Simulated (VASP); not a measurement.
# SnCl (P6_3mc) in VASP: reference runs, part 2 of 2

VASP 6.6.1. Earlier steps stand in the parts before.

## 3. Single point, PBE (atoms moved at random, drawn with an rms of 0.05 Å)

INCAR

```
SYSTEM = SnCl
PREC     = Accurate       ! precision mode
ENCUT    = 520            ! plane-wave cutoff, eV
EDIFF    = 1E-7           ! SCF threshold, eV
ISMEAR   = -1             ! smearing method
SIGMA    = 0.05           ! smearing width, eV
LREAL    = .FALSE.        ! projectors in reciprocal space
LASPH    = .TRUE.         ! aspherical terms in the spheres
NELM     = 80             ! most SCF steps
ALGO     = Normal         ! electronic algorithm
ISIF     = 2              ! what is computed and relaxed
LWAVE    = .FALSE.        ! write WAVECAR
LCHARG   = .TRUE.         ! write CHGCAR
GGA      = PE             ! functional
LELF     = .TRUE.         ! ELF
LVHAR    = .TRUE.       
NBANDS   = 29             ! bands
```

KPOINTS

```
Automatic mesh
0
G
  9 9 3
  0 0 0
```

POSCAR

```
SnCl
1.0
    3.4975457026      0.0000000000      0.0000000000
   -1.7487728513      3.0289634293      0.0000000000
    0.0000000000      0.0000000000     10.0622090000
Sn Cl
2 2
Direct
    0.6513950000      0.3195200000      0.8192230000
    0.3297370000      0.6699120000      0.3206970000
    0.6793670000      0.3589000000      0.5579090000
    0.3279490000      0.6588640000      0.0523980000
```

Potentials or basis: VASP PAW PBE potentials, release 64 (Sn_d, Cl).

Command:

```sh
$ cat potpaw_PBE.64/Sn_d/POTCAR potpaw_PBE.64/Cl/POTCAR > POTCAR
$ mpirun -np 1 vasp_std > vasp.out
```

It took 8.7 min on 1 thread of Intel Xeon Platinum 8488C (Sapphire Rapids), shared host; peak memory 0.45 GiB.

It converged, with:

```
Free energy            : -13.4063 eV
Pressure               : -0.2 GPa
Largest force          : 0.256 eV/Å
Band gap on the k mesh : none (metal or under the smearing width)
```

Forces in eV/Å, atoms in the order of the input:
```
Sn   0.007  0.012  0.017
Sn   0.006  0.005 -0.201
Cl  -0.006 -0.014 -0.072
Cl  -0.007 -0.003  0.256
```

Stress tensor (GPa, compression positive):
```
-0.17 -0.01  0.00
-0.01 -0.17 -0.01
 0.00 -0.01 -0.31
```

Levels at points of the mesh, in eV from the Fermi level:
| k point | band 18 | band 19 | band 20 | band 21 | band 22 | band 23 | band 24 | band 25 |
| --- | --- | --- | --- | --- | --- | --- | --- | --- |
| (0.00, 0.00, 0.00) | -1.59 | -1.51 | -1.50 | 0.90 | 4.21 | 6.05 | 6.09 | 6.46 |

## 4. Equation of state, PBE, 25.05 Å³/atom (volume scaled by 0.94)

INCAR

```
SYSTEM = SnCl
  PREC = Accurate
  ENCUT = 520
  EDIFF = 1E-7
  ISMEAR = -1
  SIGMA = 0.05
  LREAL = .False.
  LASPH = .True.
  NELM = 100
  ALGO = Normal
  ISIF = 2
  LWAVE = .False.
  LCHARG = .False.
  GGA = PE
  NBANDS = 29
```

KPOINTS

```
regular mesh
0
Gamma
  9 9 3
  0 0 0
```

POSCAR

```
SnCl
1.0
    3.4261471849      0.0000000000      0.0000000000
   -1.7130735924      2.9671304991      0.0000000000
    0.0000000000      0.0000000000      9.8568001594
Sn Cl
2 2
Direct
    0.6666666667      0.3333333333      0.8205100000
    0.3333333333      0.6666666667      0.3205100000
    0.6666666667      0.3333333333      0.5544910000
    0.3333333333      0.6666666667      0.0544910000
```

Command:

```sh
$ cat potpaw_PBE.64/Sn_d/POTCAR potpaw_PBE.64/Cl/POTCAR > POTCAR
$ mpirun -np 1 vasp_std > vasp.out
```

Wall time 2.5 min (1 thread of Intel Xeon Platinum 8488C (Sapphire Rapids), shared host); peak memory 0.25 GiB.

It converged, with:

| Property | Result |
| --- | --- |
| Free energy | -13.3665 eV |
| Pressure | 2.5 GPa |
| Largest force | 0.059 eV/Å |
| Band gap on the k mesh | none (metal or under the smearing width) |

## 5. Equation of state, PBE, 25.58 Å³/atom (volume scaled by 0.96)

INCAR

```
PREC = Accurate
ENCUT = 520
EDIFF = 1E-7
ISMEAR = -1
SIGMA = 0.05
LREAL = F
LASPH = T
NELM = 100
ALGO = Normal
ISIF = 2
LWAVE = F
LCHARG = F
GGA = PE
NBANDS = 29
```

KPOINTS

```
regular mesh
0
Gamma
  9 9 3
```

POSCAR

```
SnCl
1.0
    3.4502757769      0.0000000000      0.0000000000
   -1.7251378885      2.9880264728      0.0000000000
    0.0000000000      0.0000000000      9.9262165321
Sn Cl
2 2
Direct
    0.6666666667      0.3333333333      0.8205100000
    0.3333333333      0.6666666667      0.3205100000
    0.6666666667      0.3333333333      0.5544910000
    0.3333333333      0.6666666667      0.0544910000
```

Command:

```sh
$ cat potpaw_PBE.64/Sn_d/POTCAR potpaw_PBE.64/Cl/POTCAR > POTCAR
$ mpirun -np 1 vasp_std > vasp.out
```

Run time: 95 s. Hardware: 1 thread of Intel Xeon Platinum 8488C (Sapphire Rapids), shared host; peak memory 0.25 GiB.

Results (log left out):

| Property | Result |
| --- | --- |
| Free energy | -13.3935 eV |
| Pressure | 1.5 GPa |
| Largest force | 0.075 eV/Å |
| Band gap on the k mesh | none (metal or under the smearing width) |

## 6. Equation of state, PBE, 26.12 Å³/atom (volume scaled by 0.98)

INCAR

```
SYSTEM = SnCl
PREC = Accurate
ENCUT = 520
EDIFF = 1E-7
ISMEAR = -1
SIGMA = 0.05
LREAL = .FALSE.
LASPH = .TRUE.
NELM = 100
ALGO = Normal
ISIF = 2
LWAVE = .FALSE.
LCHARG = .FALSE.
GGA = PE
NBANDS = 29
```

KPOINTS

```
Automatic mesh
0
G
  9 9 3
  0 0 0
```

POSCAR

```
SnCl
1.0
    3.4740715342      0.0000000000      0.0000000000
   -1.7370357671      3.0086342031      0.0000000000
    0.0000000000      0.0000000000      9.9946753611
Sn Cl
2 2
Direct
    0.6666666667      0.3333333333      0.8205100000
    0.3333333333      0.6666666667      0.3205100000
    0.6666666667      0.3333333333      0.5544910000
    0.3333333333      0.6666666667      0.0544910000
```

Potentials or basis: VASP PAW PBE potentials, release 64 (Sn_d, Cl).

Command:

```sh
$ cat potpaw_PBE.64/Sn_d/POTCAR potpaw_PBE.64/Cl/POTCAR > POTCAR
$ mpirun -np 1 vasp_std > vasp.out
```

It took 84 s on 1 thread of Intel Xeon Platinum 8488C (Sapphire Rapids), shared host; peak memory 0.26 GiB.

It converged, with:

```
Free energy            : -13.4077 eV
Pressure               : 0.5 GPa
Largest force          : 0.090 eV/Å
Band gap on the k mesh : none (metal or under the smearing width)
```

## 7. Equation of state, PBE, 27.18 Å³/atom (volume scaled by 1.02)

INCAR

```
SYSTEM = SnCl
  ALGO = Normal
  EDIFF = 1E-7
  ENCUT = 520
  GGA = PE
  ISIF = 2
  ISMEAR = -1
  LASPH = .True.
  LCHARG = .False.
  LREAL = .False.
  LWAVE = .False.
  NBANDS = 29
  NELM = 100
  PREC = Accurate
  SIGMA = 0.05
```

KPOINTS

```
k-points
0
Gamma
  9 9 3
  0 0 0
```

POSCAR

```
SnCl
1.0
    3.5207089320      0.0000000000      0.0000000000
   -1.7603544660      3.0490233744      0.0000000000
    0.0000000000      0.0000000000     10.1288480877
Sn Cl
2 2
Direct
    0.6666666667      0.3333333333      0.8205100000
    0.3333333333      0.6666666667      0.3205100000
    0.6666666667      0.3333333333      0.5544910000
    0.3333333333      0.6666666667      0.0544910000
```

Command:

```sh
$ cat potpaw_PBE.64/Sn_d/POTCAR potpaw_PBE.64/Cl/POTCAR > POTCAR
$ mpirun -np 1 vasp_std > vasp.out
```

Run time: 89 s. Hardware: 1 thread of Intel Xeon Platinum 8488C (Sapphire Rapids), shared host; peak memory 0.26 GiB.

The run converged. Its results:

| Quantity | Value |
| --- | --- |
| Free energy | -13.4026 eV |
| Pressure | -1.0 GPa |
| Largest force | 0.115 eV/Å |
| Band gap on the k mesh | none (metal or under the smearing width) |

## 8. Equation of state, PBE, 27.72 Å³/atom (volume scaled by 1.04)

INCAR

```
SYSTEM = SnCl
PREC = Accurate
ENCUT = 520
EDIFF = 1E-7
ISMEAR = -1
SIGMA = 0.05
LREAL = .False.
LASPH = .True.
NELM = 60
ALGO = Normal
ISIF = 2
LWAVE = .False.
LCHARG = .False.
GGA = PE
NBANDS = 29
```

KPOINTS

```
regular mesh
0
Gamma
  9 9 3
  0 0 0
```

POSCAR

```
SnCl
1.0
    3.5435713189      0.0000000000      0.0000000000
   -1.7717856594      3.0688227822      0.0000000000
    0.0000000000      0.0000000000     10.1946216716
Sn Cl
2 2
Direct
    0.6666666667      0.3333333333      0.8205100000
    0.3333333333      0.6666666667      0.3205100000
    0.6666666667      0.3333333333      0.5544910000
    0.3333333333      0.6666666667      0.0544910000
```

Command:

```sh
$ cat potpaw_PBE.64/Sn_d/POTCAR potpaw_PBE.64/Cl/POTCAR > POTCAR
$ mpirun -np 1 vasp_std > vasp.out
```

Run time: 91 s. Hardware: 1 thread of Intel Xeon Platinum 8488C (Sapphire Rapids), shared host; peak memory 0.26 GiB.

Results (log left out):

- Free energy: -13.3858 eV
- Pressure: -1.6 GPa
- Largest force: 0.127 eV/Å
- Band gap on the k mesh: none (metal or under the smearing width)

## 9. Equation of state, PBE, 28.25 Å³/atom (volume scaled by 1.06)

INCAR

```
PREC = Accurate
ENCUT = 520
EDIFF = 1E-7
ISMEAR = -1
SIGMA = 0.05
LREAL = F
LASPH = T
NELM = 100
ALGO = Normal
ISIF = 2
LWAVE = F
LCHARG = F
GGA = PE
NBANDS = 29
```

KPOINTS

```
Automatic mesh
0
Gamma
  9 9 3
```

POSCAR

```
SnCl
1.0
    3.5661424454      0.0000000000      0.0000000000
   -1.7830712227      3.0883699512      0.0000000000
    0.0000000000      0.0000000000     10.2595573183
Sn Cl
2 2
Direct
    0.6666666667      0.3333333333      0.8205100000
    0.3333333333      0.6666666667      0.3205100000
    0.6666666667      0.3333333333      0.5544910000
    0.3333333333      0.6666666667      0.0544910000
```

Potentials or basis: VASP PAW PBE potentials, release 64 (Sn_d, Cl).

Command:

```sh
$ cat potpaw_PBE.64/Sn_d/POTCAR potpaw_PBE.64/Cl/POTCAR > POTCAR
$ mpirun -np 1 vasp_std > vasp.out
```

Run time: 65 s. Hardware: 1 thread of Intel Xeon Platinum 8488C (Sapphire Rapids), shared host; peak memory 0.26 GiB.

It converged, with:

* Free energy: -13.3607 eV
* Pressure: -2.2 GPa
* Largest force: 0.137 eV/Å
* Band gap on the k mesh: none (metal or under the smearing width)

## 10. Equation of state, PBE

Potentials or basis: VASP PAW PBE potentials, release 64 (Sn_d, Cl).

This step only gathers the single runs of the series.

What came out:

```yaml
Equilibrium_volume: 26.51 Å³/atom
Bulk_modulus_at_fixed_shape_and_positions: 40 GPa
Pressure_derivative_of_the_bulk_modulus: 4.6
```

Energy against volume, from the lowest point:
```
volume (Å³/atom)  energy (meV/atom)
          25.051              10.94
          25.584               4.19
          26.117               0.65
          26.650               0.00
          27.183               1.91
          27.716               6.13
          28.249              12.39
```

Caveat: the cell was scaled at fixed shape and fractional positions, which overstates the stiffness of a crystal with free parameters, most of all of layers and chains.

## 11. Summary

```csv
task,cell,gap on the mesh (eV),pressure (GPa),largest force (eV/Å)
single point,as given,none,-0.3,0.10
single point,"atoms moved at random, drawn with an rms of 0.05 Å",none,-0.2,0.26
equation of state,as given,-,-,-
```

Alike in all rows: level PBE; potentials or basis VASP PAW PBE potentials, release 64 (Sn_d, Cl); no spin polarisation; k mesh 9 × 9 × 3; cutoff (eV) 520; smearing fermi-dirac 0.05 eV.

Caveats: the cell was scaled at fixed shape and fractional positions, which overstates the stiffness of a crystal with free parameters, most of all of layers and chains (some runs).

Absolute energies hang on the potentials; compare differences alone.
